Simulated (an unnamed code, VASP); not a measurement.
# Cross-check of ZrS2 between VASP and the unnamed code

Aim: how closely do two programs agree when they are given the same cell, functional and k mesh?

Method: plane waves, with VASP 6.6.1 beside it; zone-centre phonons at PBEsol and zone-centre phonons at PBE, in the unnamed code.

**1. Starting point**

It takes space group P-3m1 (No. 164, trigonal). The conventional cell has a = 3.627 Å, b = 3.627 Å, c = 5.881 Å, α = 90.00°, β = 90.00°, γ = 120.00°. Nearest to Zr lie 6 S at 2.55 Å. Nearest to S lie 3 Zr at 2.55 Å. Farther neighbours and most contacts between anions are not listed.

**2. The unnamed code: zone-centre phonons, PBEsol**

The unnamed code runs on its default PAW (the set named soft_2) files.

Second derivatives magnify differences that forces hide, and they need a tight electronic threshold.

Contents of input.yaml:

```yaml
crystal:
  lattice:
    - [3.6272803192, 0.0, 0.0]
    - [-1.8136401596, 3.141316903, 0.0]
    - [0.0, 0.0, 5.8810076277]
  atoms:
    - { symbol: Zr, position: [0.0, 0.0, 0.0] }
    - { symbol: S, position: [0.3333333333, 0.6666666667, 0.2473081077] }
    - { symbol: S, position: [0.6666666667, 0.3333333333, 0.7526918923] }
hamiltonian:
  xc: pbesol
  pseudopotentials: { kind: paw }
kpoints:
  mp_grid: { grid: [10, 10, 6] }
scf:
  occupations: { method: fixed }
phonons:
  method: dfpt
  qpoints: [[0, 0, 0]]
  dielectric: true
  rigid_motions: translations
```

Started as:

```
$ dft run input.yaml --threads 4 --pin off --max-ram 9216MiB --backend cpu --events-out ev --progress --plain --runs-dir out
```

Numbers of over 12 decimals in the logs are rounded to 6 here.

Log:

```text
Engine: dft, aarch64-unknown-linux-gnu
Pseudopotentials: kind: paw
Pseudopotential: Zr, paw, valence charge 12, recommended cutoff 420 eV (normal), Zr.paw
Pseudopotential: S, paw, valence charge 6, recommended cutoff 420 eV (normal), S.paw
Functional definition: PBEsol
  exchange = pbesol_x
  correlation = pbesol_c
Crystal: 3 atoms, lattice volume = 67.011 Å³
Basis set: ecut = 420 eV, 1303 PW (Γ), exchange–correlation on 50×50×80 points (8 copies of the dense FFT grid, shifted against one another)
Bands: 16, of which v1, the nominal top of the filled ones, is band 12 counted from 1 (11 counted from 0)
Symmetry: 12 space group operations
k-points: 172 of 600 (irreducible under 2 space group operations, time reversal used)
Non-local potential: Zr, projectors of the file, l = 0: 3, l = 1: 2, l = 2: 2, l = 3: 2
Non-local potential: S, projectors of the file, l = 0: 2, l = 1: 2, l = 2: 2
PAW form: soft (Blöchl's): semilocal exchange-correlation on the pseudo side does not see the compensation charge
PAW frozen core: Zr, regenerated for the run's functional, and the local potential with it (the file was generated under x = pbe(κ = 0.804, μ = 0.219515), c = pbe(β = 0.066725))
PAW frozen core: S, regenerated for the run's functional, and the local potential with it (the file was generated under x = pbe(κ = 0.804, μ = 0.219515), c = pbe(β = 0.066725))
PAW one-centre angular grid: Zr, 590 points (default); XC on 64 Gauss nodes
PAW one-centre angular grid: S, 110 points (default); XC on 64 Gauss nodes
Initial density: superposition of atomic densities (neutral atoms: chi_scale 0, normalization atom), corrected by the library's trained network
Initial wavefunctions: pseudopotential atomic-orbital guess
Functional: x = pbesol(κ = 0.804, μ = 0.123457), c = pbesol(β = 0.046)
SCF iter   1: F=—  HF=-5903.163729 eV  |F-HF|=—  |Δ(HF+E_count)|=         —  Δρ=5.44e-3  dr2=4.29e-2  ethr=1.77e-3  ⟨swp⟩=4.8  Hψ=13485  notcnv=0  defer=286
preconditioner: auto → Resta (q_TF=auto, 2.299 Å⁻¹)  ε∞=6.4  [insulator: Δε(μ)=0.672 eV  Ē_g=7.801 eV  n_scr=22 (ndim 8)  ℏωp=18.1 eV  f_vac=0.015  ε∞_Penn≈6.4]
SCF iter   2: F=—  HF=-5903.155402 eV  |F-HF|=—  |Δ(HF+E_count)|=   8.33e-3  Δρ=1.73e-3  dr2=1.96e-3  ethr=1.79e-4  ⟨swp⟩=1.9  Hψ=4377  notcnv=0  defer=338
SCF iter   3: F=—  HF=-5903.155251 eV  |F-HF|=—  |Δ(HF+E_count)|=   1.51e-4  Δρ=8.70e-4  dr2=5.20e-4  ethr=8.18e-6  ⟨swp⟩=3.0  Hψ=4271  notcnv=0  defer=344
SCF iter   4: F=—  HF=-5903.155267 eV  |F-HF|=—  |Δ(HF+E_count)|=   1.62e-5  Δρ=1.29e-4  dr2=1.10e-5  ethr=2.16e-6  ⟨swp⟩=2.3  Hψ=4427  notcnv=0  defer=344
SCF iter   5: F=—  HF=-5903.155281 eV  |F-HF|=—  |Δ(HF+E_count)|=   1.33e-5  Δρ=3.07e-5  dr2=9.01e-7  ethr=4.58e-8  ⟨swp⟩=2.2  Hψ=4093  notcnv=0
SCF iter   6: F=—  HF=-5903.155281 eV  |F-HF|=—  |Δ(HF+E_count)|=   9.01e-7  Δρ=6.86e-6  dr2=6.32e-8  ethr=3.75e-9  ⟨swp⟩=2.0  Hψ=3946  notcnv=0
SCF iter   7: F=—  HF=-5903.155282 eV  |F-HF|=—  |Δ(HF+E_count)|=   6.87e-8  Δρ=1.39e-6  dr2=2.17e-9  ethr=2.63e-10  ⟨swp⟩=2.0  Hψ=3874  notcnv=0
SCF iter   8: F=—  HF=-5903.155282 eV  |F-HF|=—  |Δ(HF+E_count)|=   3.34e-9  Δρ=3.27e-7  dr2=1.23e-10  ethr=9.03e-12  ⟨swp⟩=2.0  Hψ=4033  notcnv=0
SCF iter   9: F=-5903.155282 eV  HF=-5903.155282 eV  |F-HF|=9.09e-13  |Δ(HF+E_count)|=  1.21e-10  Δρ=6.30e-8  dr2=2.39e-12  ethr=1.00e-12  ⟨swp⟩=7.1  Hψ=15417  notcnv=0
SCF 1 converged in 9 iterations: F = -5903.155282 eV  dr2 = 2.39e-12
  greatest PAW one-centre occupation: 0.996 electrons in one spin orbital (limit 2), on the Zr atom at site 0 (counted from 0), in its partial waves of l = 0
NSCF: frozen V_eff on 2 k-points
DFPT response loops at Γ: preconditioner auto → Resta (q_TF=auto, 2.299 Å⁻¹)  ε∞=8.9 (no band partly filled); β = 1.00, the filter's whole step (`scf.mixing.beta` (0.50) is not read by the response loops at its default; to damp them type it under 1.00, their step now; it binds the ground state too); Broyden in place of MSR1
── the response to a field inside a basis, on 12×12×8 k-points: an SCF that follows is theirs, and a resumed run solves both again ──
Bands: 13, of which v1, the nominal top of the filled ones, is band 12 counted from 1 (11 counted from 0)
k-points: 312 of 1152 (irreducible under 4 space group operations)
Initial density: handed on by an earlier stage of this run
Initial wavefunctions: pseudopotential atomic-orbital guess (no wavefunctions were taken with the density)
Eigensolver: Dense (312 Hₖ)
SCF iter   1: F=—  HF=-5903.153201 eV  |F-HF|=—  |Δ(HF+E_count)|=         —  Δρ=7.63e-5  dr2=1.75e-6  ethr=1.00e-1
preconditioner: auto → Resta (q_TF=auto, 2.299 Å⁻¹)  ε∞=9.3  [insulator: Δε(μ)=0.816 eV  Ē_g=6.303 eV  n_scr=22 (ndim 8)  ℏωp=18.1 eV  f_vac=0.013  ε∞_Penn≈9.3]
SCF iter   2: F=—  HF=-5903.153201 eV  |F-HF|=—  |Δ(HF+E_count)|=   5.66e-7  Δρ=4.01e-5  dr2=2.44e-7  ethr=7.29e-9
SCF iter   3: F=-5903.153202 eV  HF=-5903.153202 eV  |F-HF|=2.07e-8  |Δ(HF+E_count)|=   3.07e-7  Δρ=1.05e-5  dr2=2.24e-8  ethr=1.02e-9
SCF 1 converged in 3 iterations: F = -5903.153202 eV  dr2 = 2.24e-8
DFPT response loops at Γ: preconditioner auto → Resta (q_TF=auto, 2.299 Å⁻¹)  ε∞=8.6 (no band partly filled); β = 1.00, the filter's whole step (`scf.mixing.beta` (0.50) is not read by the response loops at its default; to damp them type it under 1.00, their step now; it binds the ground state too); Broyden in place of MSR1
WARN: field response: ε∞ stands inside a basis, on 12×12×8 points; the force constants stand on the 10×10×6 k-mesh, whose period is 13.74 times the interband length at k = (0.0000, 0.0000, 0.1667), direct gap 1.623 eV, under 14: take them and everything formed from them as unconverged, and compare with a denser kpoints.mp_grid
SCF converged after 9 iterations
Free energy (F): -5903.155282 eV
Harris-Foulkes:  -5903.155282 eV  (|F-HF|=9.09e-13)
Internal energy: -5903.155282 eV  (E = F + TS)
E sigma→0 (E₀):  -5903.155282 eV
Fermi energy:    7.218167 eV
--- Per-component energies (eV) ---
  E_band       = -161.783986
  E_kinetic    = 546.849219
  E_local      = -1296.484691  (includes V_loc(G=0)·N_el)
  E_nonlocal   = 136.708045
  E_hartree    = 453.948771
  E_xc         = -353.592182
  E_vxc        = -366.160848  (∫ρ·V_xc dr)
  E_paw        = -4067.741283  (= ΣΔE_a)
  E_vpaw       = -90.593295  (= ΣTr[D̂ρ^β])
  E_aug_tail   = 0.000025  (compensation charges beyond the density's cutoff)
  E_ewald      = -1323.132804
  E_core_change = 0.289619  (= ΣΔE_core)
  E_smearing   = -0.000000  (= −TS)
  E_closure    = 0.000000  (closes the sum)
  Σ components = -5903.155282   (vs F -5903.155282, Δ=0.00e0)
--- Band table (eV; the first three rows and the last of 172) ---
  k-point 0: bands = [... 8 lower, 4.3798, 7.1373, 7.1373, 7.1958, 8.7327, 8.7327, 9.4455, 12.1309]
  k-point 1: bands = [... 8 lower, 4.3897, 6.7300, 7.1002, 7.1002, 8.7233, 8.7233, 9.6233, 12.2281]
  k-point 2: bands = [... 8 lower, 4.4102, 5.8364, 7.0276, 7.0276, 8.7042, 8.7042, 9.8206, 12.4330]
  k-point 171: bands = [... 8 lower, 4.5224, 4.8739, 5.0242, 5.8090, 9.2348, 9.9392, 10.7068, 12.0070]
--- Phonons (Γ-DFPT): 4 representative perturbations + reference, on 172 of 600 k-points (Σ response iterations 12) ---
  k mesh reduced under 2 symmetry operations, with k and −k counted as one. Each operation leaves every solved perturbation unchanged. A smaller set is not considered because the run solves the response to a homogeneous field
  ASR residual: 4.975e-5 → 0.000e0 eV/Å²; symmetrization residual: 5.724e-6 eV/Å²
  ASR residual per site (eV/Å²): 4.98e-5 3.34e-5 3.34e-5
  Γ frequencies (cm⁻¹): 0.00 0.00 0.00 157.91 157.91 249.56 249.56 312.48 323.05
  ε∞ (high-frequency dielectric tensor):
       11.981254    -0.000000     0.000000
       -0.000000    11.981254     0.000000
        0.000000     0.000000     5.972750
  ε⁰ (static dielectric tensor: ions relaxed, cell fixed):
       50.288426    -0.000000     0.000000
       -0.000000    50.288426    -0.000000
        0.000000    -0.000000     6.686791
  ε⁰ − ε∞ (ionic part):
       38.307172    -0.000000     0.000000
       -0.000000    38.307172    -0.000000
        0.000000    -0.000000     0.714041
  softest optical mode at Γ: 157.91 cm⁻¹; the repairs (sum rule, projections) moved no ω² at Γ by more than (0.85 cm⁻¹)²
  Born effective charges Z* (e; rows j = field, columns β = displacement):
    site 0:
         6.99860   -0.00000   -0.00000
        -0.00000    6.99860   -0.00000
        -0.00000   -0.00000    1.95479
    site 1:
        -3.49930    0.00000   -0.00000
         0.00000   -3.49930    0.00000
         0.00000    0.00000   -0.97739
    site 2:
        -3.49930   -0.00000    0.00000
        -0.00000   -3.49930    0.00000
         0.00000    0.00000   -0.97739
  Z* charge neutrality: 4.098e-3 e pre-enforcement
  solved inside a basis spanned on kpoints, on 12×12×8 k-points, its susceptibility summed on 18×18×10: ε∞ is read to err by 5.0e-2, Z* by 5.9e-2 e (field_mesh: kpoints solves on kpoints); Z* is corrected for what the basis lacks
  optical modes at Γ without the LO–TO term, one row a degenerate level:
      ω (cm⁻¹)  modes    IR ((D/Å)²/amu)
        157.91      2            60.0219
        249.56      2             0.0000
        312.48      1             0.0000
        323.05      1             2.3413
  optical modes at Γ + LO–TO along q̂ = [1.0000, 0.0000, 0.0000]:
      ω (cm⁻¹)  modes    IR ((D/Å)²/amu)
        157.91      1            30.0110
        249.56      2             0.0000
[...]
optical modes at Γ + LO–TO along q̂ = [0.0000, 1.0000, 0.0000]:
      ω (cm⁻¹)  modes    IR ((D/Å)²/amu)
[...]
249.56      2             0.0000
        312.48      1             0.0000
        323.05      1             2.3413
        323.51      1            30.0110
  optical modes at Γ + LO–TO along q̂ = [0.0000, 0.0000, 1.0000]:
      ω (cm⁻¹)  modes    IR ((D/Å)²/amu)
        157.91      2            60.0219
        249.56      2             0.0000
        312.48      1             0.0000
        341.82      1             2.3413
--- Phonons (arbitrary-q DFPT): 1 explicit q-point ---
  q = [0, 0, 0] (of the zone-centre solve; hermiticity 7.67e-7, symmetrization 1.50e-7): -0.00 -0.00 0.00 157.91 157.91 249.56 249.56 312.48 323.05
  sum rule: each row above includes the acoustic sum rule's correction from the zone centre's row sums; it moved no ω² by more than (0.53 cm⁻¹)²
```

The job ended after 65 s (4 threads of Arm Neoverse V1, shared host; peak memory 1.4 GiB; 4.2 min of CPU time).

(Part 1 of 3 ends here.)

[Lines on the potential files, build, host, timing and source positions are cut from VASP's logs without a mark.]

[Logs are printed without paths, hosts, clocks, repeated set-up lines and the standing remarks that a program may print on its own settings, such as how far it seeks lower states.]

[Hosts, paths, dates, database ids (printed as entryN), source tags and the programs' standing remarks are cut or masked in the printed files.]
